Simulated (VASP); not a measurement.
# A VASP study of CoCuAs2 (PBE + U): structure first, properties next, part 5 of 11

What structure does CoCuAs2 take at this level, and what are its properties? The cell is invented: it takes the structure of a Materials Project entry for CoNiAs2 (space group 164 there), with some of its atoms replaced by other elements, volume scaled by an estimate. It may not be a known or stable phase.

VASP 6.6.1, plane waves and PAW; the level of theory is named at each step.

So far, moment of the cell, from the last line of the log (μB): step 2 (rough relaxation of the start cell) -1.30; step 3 (full relaxation (PBE + U)) -1.00; step 4 (second relaxation) -0.998; step 5 (single point with fields (PBE + U)) -0.952.

### 6. Bands along the symmetry lines (PBE + U)

This step: PBE, DFT+U (Co d 4.5 eV, Cu d 5 eV), spin-polarised from a ferromagnetic start; plane waves and PAW (As, Cu, Co); invented cell (VASP 6.6.1).

Levels along the symmetry lines show where the bands peak and cross; KPOINTS_OPT computes them in the converged potential.

INCAR reads:

```
SYSTEM = CoCuAs2
PREC = Accurate
ENCUT = 400
EDIFF = 1E-06
NELM = 100
ISMEAR = 0
SIGMA = 0.05
LREAL = .FALSE.
ALGO = Normal
GGA = PE
NBANDS = 31
ISPIN = 2
MAGMOM = 0.086 0.086 0.004 -1.281
LDAU = .TRUE.
LDAUTYPE = 2
LDAUL = -1 2 2
LDAUU = 0 5 4.5
LDAUJ = 0 0 0
LDAUPRINT = 1
LASPH = .TRUE.
LMAXMIX = 4
LORBIT = 11
LWAVE = .FALSE.
LCHARG = .FALSE.
KPAR = 2
```

POSCAR reads:

```
CoCuAs2
1.0
    3.7784642109      0.0000000000      0.0000000000
   -1.8892321054      3.2722461159      0.0000000000
    0.0000000000      0.0000000000      5.0028693376
As Cu Co
2 1 1
Direct
    0.6666666700      0.3333333300      0.2864389183
    0.3333333300      0.6666666700      0.7135610817
    0.0000000000      0.0000000000      0.0000000000
    0.0000000000      0.0000000000      0.5000000000
```

KPOINTS reads:

```
Automatic mesh
0
Gamma
6 6 4
0 0 0
```

KPOINTS_OPT reads:

```
Line mode
16
Line-mode
Reciprocal
  0.00000000   0.00000000   0.00000000 GAMMA
  0.50000000   0.00000000   0.00000000 M

  0.50000000   0.00000000   0.00000000 M
  0.33333333   0.33333333   0.00000000 K

  0.33333333   0.33333333   0.00000000 K
  0.00000000   0.00000000   0.00000000 GAMMA

  0.00000000   0.00000000   0.00000000 GAMMA
  0.00000000   0.00000000   0.50000000 A

  0.00000000   0.00000000   0.50000000 A
  0.50000000   0.00000000   0.50000000 L

  0.50000000   0.00000000   0.50000000 L
  0.33333333   0.33333333   0.50000000 H

  0.33333333   0.33333333   0.50000000 H
  0.00000000   0.00000000   0.50000000 A

  0.50000000   0.00000000   0.50000000 L
  0.50000000   0.00000000   0.00000000 M

  0.33333333   0.33333333   0.00000000 K
  0.33333333   0.33333333   0.50000000 H
```

The projector-augmented-wave data sets are As, Cu and Co (PBE family, release 64).

Started as:

```sh
$ mpirun -np 2 vasp_std
```

The program printed:

```text
[... set-up lines as in an earlier step ...]
 entering main loop
       N       E                     dE             d eps       ncg     rms          rms(c)
DAV:   1     0.185187874838E+03    0.18519E+03   -0.10518E+04  3086   0.945E+02
DAV:   2     0.610530479874E+00   -0.18458E+03   -0.16735E+03  3102   0.227E+02
DAV:   3    -0.153593626611E+02   -0.15970E+02   -0.15228E+02  3594   0.760E+01
DAV:   4    -0.157005222115E+02   -0.34116E+00   -0.34041E+00  3470   0.107E+01
[...]
DAV:  98    -0.151720854337E+02    0.11049E-03   -0.82216E-05  3269   0.506E-02    0.729E-02
DAV:  99    -0.151721471562E+02   -0.61723E-04   -0.24210E-05  2279   0.268E-02    0.724E-02
DAV: 100    -0.151721324216E+02    0.14735E-04   -0.14154E-06  1560   0.838E-03
 -----------------------------------------------------------------------------
|                                                                             |
|           W    W    AA    RRRRR   N    N  II  N    N   GGGG   !!!           |
|           W    W   A  A   R    R  NN   N  II  NN   N  G    G  !!!           |
|           W    W  A    A  R    R  N N  N  II  N N  N  G       !!!           |
|           W WW W  AAAAAA  RRRRR   N  N N  II  N  N N  G  GGG   !            |
|           WW  WW  A    A  R   R   N   NN  II  N   NN  G    G                |
|           W    W  A    A  R    R  N    N  II  N    N   GGGG   !!!           |
|                                                                             |
|     The electronic self-consistency was not achieved in the given           |
|     number of steps (NELM). The forces and other quantities evaluated       |
|     might not be reliable so examine the results carefully. If you find     |
|     spurious results, we suggest increasing NELM, if you were close to      |
|     convergence or switching to a different ALGO or adjusting the           |
|     density mixing parameters otherwise.                                    |
|                                                                             |
 -----------------------------------------------------------------------------

   1 F= -.15172132E+02 E0= -.15171695E+02  d E =-.875300E-03  mag=    -1.1100
 Start KPOINTS_OPT (optional k-point list driver)
k-point batch [1-24\144]
       N       E                     dE             ncg
DAV:   1     0.663523415999E+04   -0.66918E+04     3072
DAV:   2     0.213980558265E+04   -0.44954E+04     3109
DAV:   3     0.173990994639E+04   -0.39990E+03     3527
DAV:   4     0.173142776311E+04   -0.84822E+01     3639
DAV:   5     0.173119245206E+04   -0.23531E+00     4307
DAV:   6     0.173119047177E+04   -0.19803E-02     3730
DAV:   7     0.173119039466E+04   -0.77110E-04     4347
DAV:   8     0.173119039409E+04   -0.57754E-06     2775
[...]
k-point batch [121-144\144]
       N       E                     dE             ncg
DAV:   1     0.642494207837E+04   -0.15851E+05     3070
DAV:   2     0.203214492098E+04   -0.43928E+04     3046
DAV:   3     0.164957936260E+04   -0.38257E+03     3680
DAV:   4     0.164136545945E+04   -0.82139E+01     3548
DAV:   5     0.164113423773E+04   -0.23122E+00     4394
DAV:   6     0.164113185532E+04   -0.23824E-02     3627
DAV:   7     0.164113173020E+04   -0.12512E-03     4472
DAV:   8     0.164113172901E+04   -0.11874E-05     2846
DAV:   9     0.164113172896E+04   -0.44905E-07     2195
```

Elapsed: 4.7 min, on 2 MPI ranks of Intel Xeon 6975P-C (Granite Rapids), shared host; peak memory 0.48 GiB.

OUTCAR, selected parts (step 6):

```text
atom =   3  type =  2  l = 2

 onsite density matrix

spin component  1

  0.9346  0.0000 -0.0000 -0.0089  0.0000
  0.0000  0.9497 -0.0000  0.0000 -0.0089
 -0.0000 -0.0000  0.9069  0.0000  0.0000
 -0.0089  0.0000  0.0000  0.9497 -0.0000
  0.0000 -0.0089  0.0000 -0.0000  0.9346

spin component  2

  0.9390  0.0000 -0.0000 -0.0100  0.0000
  0.0000  0.9382 -0.0000  0.0000 -0.0100
 -0.0000 -0.0000  0.9418  0.0000  0.0000
 -0.0100  0.0000  0.0000  0.9382 -0.0000
  0.0000 -0.0100  0.0000 -0.0000  0.9390

 occupancies and eigenvectors

  o =  0.9069  v =  0.0000 -0.0000  1.0000  0.0000 -0.0000  0.0000  0.0000  0.0000  0.0000  0.0000      0.0000  0.0000  0.0000  0.0000  0.0000  0.0000  0.0000  0.0000  0.0000  0.0000
  o =  0.9286  v =  0.0000  0.0000  0.0000  0.0000  0.0000  0.6929 -0.0001  0.0000  0.7210 -0.0001      0.0000  0.0000  0.0000  0.0000  0.0000  0.0000  0.0000  0.0000  0.0000  0.0000
  o =  0.9286  v =  0.0000  0.0000  0.0000  0.0000  0.0000 -0.0001 -0.7210  0.0000 -0.0001 -0.6929      0.0000  0.0000  0.0000  0.0000  0.0000  0.0000  0.0000  0.0000  0.0000  0.0000
  o =  0.9304  v = -0.9070  0.0001  0.0000 -0.4212  0.0002  0.0000  0.0000  0.0000  0.0000  0.0000      0.0000  0.0000  0.0000  0.0000  0.0000  0.0000  0.0000  0.0000  0.0000  0.0000
  o =  0.9304  v =  0.0002  0.4212  0.0000  0.0001  0.9070  0.0000  0.0000  0.0000  0.0000  0.0000      0.0000  0.0000  0.0000  0.0000  0.0000  0.0000  0.0000  0.0000  0.0000  0.0000
  o =  0.9418  v =  0.0000  0.0000  0.0000  0.0000  0.0000  0.0000  0.0000  1.0000 -0.0000 -0.0000      0.0000  0.0000  0.0000  0.0000  0.0000  0.0000  0.0000  0.0000  0.0000  0.0000
  o =  0.9486  v =  0.0000  0.0000  0.0000  0.0000  0.0000  0.7210  0.0001 -0.0000 -0.6929 -0.0001      0.0000  0.0000  0.0000  0.0000  0.0000  0.0000  0.0000  0.0000  0.0000  0.0000
  o =  0.9486  v =  0.0000  0.0000  0.0000  0.0000  0.0000  0.0001 -0.6929  0.0000 -0.0001  0.7210      0.0000  0.0000  0.0000  0.0000  0.0000  0.0000  0.0000  0.0000  0.0000  0.0000
  o =  0.9538  v =  0.4212  0.0002 -0.0000 -0.9070 -0.0001  0.0000  0.0000  0.0000  0.0000  0.0000      0.0000  0.0000  0.0000  0.0000  0.0000  0.0000  0.0000  0.0000  0.0000  0.0000
  o =  0.9538  v =  0.0001 -0.9070  0.0000 -0.0002  0.4212  0.0000  0.0000  0.0000  0.0000  0.0000      0.0000  0.0000  0.0000  0.0000  0.0000  0.0000  0.0000  0.0000  0.0000  0.0000

atom =   4  type =  3  l = 2

 onsite density matrix

spin component  1

  0.6916 -0.0000 -0.0000  0.2569  0.0000
 -0.0000  0.6086  0.0000  0.0000  0.2569
 -0.0000  0.0000  0.4748 -0.0000  0.0000
  0.2569  0.0000 -0.0000  0.6086  0.0000
  0.0000  0.2569  0.0000  0.0000  0.6916

spin component  2

  0.8777 -0.0000 -0.0000  0.0387  0.0000
 -0.0000  0.8946  0.0000  0.0000  0.0387
 -0.0000  0.0000  0.9171 -0.0000  0.0000
  0.0387  0.0000 -0.0000  0.8946  0.0000
  0.0000  0.0387  0.0000  0.0000  0.8777

[...]
o =  0.9103  v =  0.7614 -0.0001 -0.0000  0.6483 -0.0002  0.0000  0.0000  0.0000  0.0000  0.0000      0.0000  0.0000  0.0000  0.0000  0.0000  0.0000  0.0000  0.0000  0.0000  0.0000
  o =  0.9103  v = -0.0002 -0.6483 -0.0000 -0.0001 -0.7614  0.0000  0.0000  0.0000  0.0000  0.0000      0.0000  0.0000  0.0000  0.0000  0.0000  0.0000  0.0000  0.0000  0.0000  0.0000
  o =  0.9171  v =  0.0000  0.0000  0.0000  0.0000  0.0000  0.0000 -0.0000  1.0000  0.0000 -0.0000      0.0000  0.0000  0.0000  0.0000  0.0000  0.0000  0.0000  0.0000  0.0000  0.0000
  o =  0.9257  v =  0.0000  0.0000  0.0000  0.0000  0.0000  0.6270 -0.0002 -0.0000  0.7790 -0.0001      0.0000  0.0000  0.0000  0.0000  0.0000  0.0000  0.0000  0.0000  0.0000  0.0000
  o =  0.9257  v =  0.0000  0.0000  0.0000  0.0000  0.0000  0.0001  0.7790  0.0000  0.0002  0.6270      0.0000  0.0000  0.0000  0.0000  0.0000  0.0000  0.0000  0.0000  0.0000  0.0000

 spin component 1
 k-point     1 :       0.0000    0.0000    0.0000
  band No.  band energies     occupation
    ...
      8       2.7500      1.00000
      9       3.9356      1.00000
     10       3.9356      1.00000
     11       5.5340      1.00000
     12       5.5340      1.00000
     13       7.2394      0.00000
     14       7.2394      0.00000
     15       7.6920      0.00000
     16       8.9045      0.00000
     17      10.0504      0.00000
    ...

 k-point     2 :       0.1667    0.0000    0.0000
  band No.  band energies     occupation
    ...
     10       3.9752      1.00000
     11       5.2828      1.00000
     12       5.4111      1.00000
     13       5.6270      1.00000
     14       6.6966      1.00000
     15       7.6429      0.00000
     16       8.9562      0.00000
     17       9.4583      0.00000
     18      10.4063      0.00000
     19      11.9607      0.00000
    ...

  Total        0.0722490      0.0722490      0.0802053      0.0000000      0.0000000      0.0000000
  in kB        1.8713799      1.8713801      2.0774627      0.0000000      0.0000000      0.0000000
  external PRESSURE =       1.9400742 kB  Pullay stress =       0.0000000 kB

 POSITION                                       TOTAL-FORCE (eV/Angst)
 -----------------------------------------------------------------------------------
      1.88923      1.09075      1.43302         0.000000      0.000000     -0.036073
     -0.00000      2.18150      3.56985        -0.000000     -0.000000      0.036073
      0.00000      0.00000      0.00000        -0.000000      0.000000      0.000000
      0.00000      0.00000      2.50143        -0.000000      0.000000      0.000000
 -----------------------------------------------------------------------------------
    total drift:                               -0.000000      0.000000      0.000000

  FREE ENERGIE OF THE ION-ELECTRON SYSTEM (eV)
  ---------------------------------------------------
  free  energy   TOTEN  =       -15.1721324216 eV

  energy  without entropy=      -15.1712571220  energy(sigma->0) =      -15.17169477

 magnetization (x)
# of ion       s       p       d       tot
------------------------------------------
    1       -0.009   0.089   0.001   0.082
    2       -0.009   0.089   0.001   0.082
    3        0.003   0.020  -0.019   0.003
    4       -0.006  -0.014  -1.391  -1.411
--------------------------------------------------
tot         -0.020   0.184  -1.408  -1.244

[... 7 parts as in an earlier step ...]

[... 17 further parts left out ...]
[key lines of the parts left out:]
E-fermi :   6.8807
```

EDIFF was not reached within NELM cycles, so the run counts as unconverged.

(Part 5 of 11 ends here.)

[Lines on the potential files, build, host, timing and source positions are cut from VASP's logs without a mark.]

[Logs are printed without paths, hosts, clocks, repeated set-up lines and the standing remarks that a program may print on its own settings, such as how far it seeks lower states.]

[Hosts, paths, dates, database ids (printed as entryN), source tags and the programs' standing remarks are cut or masked in the printed files.]

[A measured line is paired with the nearest computed mode of its activity, which favours agreement.]

[In band tables of VASP the shares of atoms and orbitals are scaled to a sum of 1 inside the atoms' spheres.]
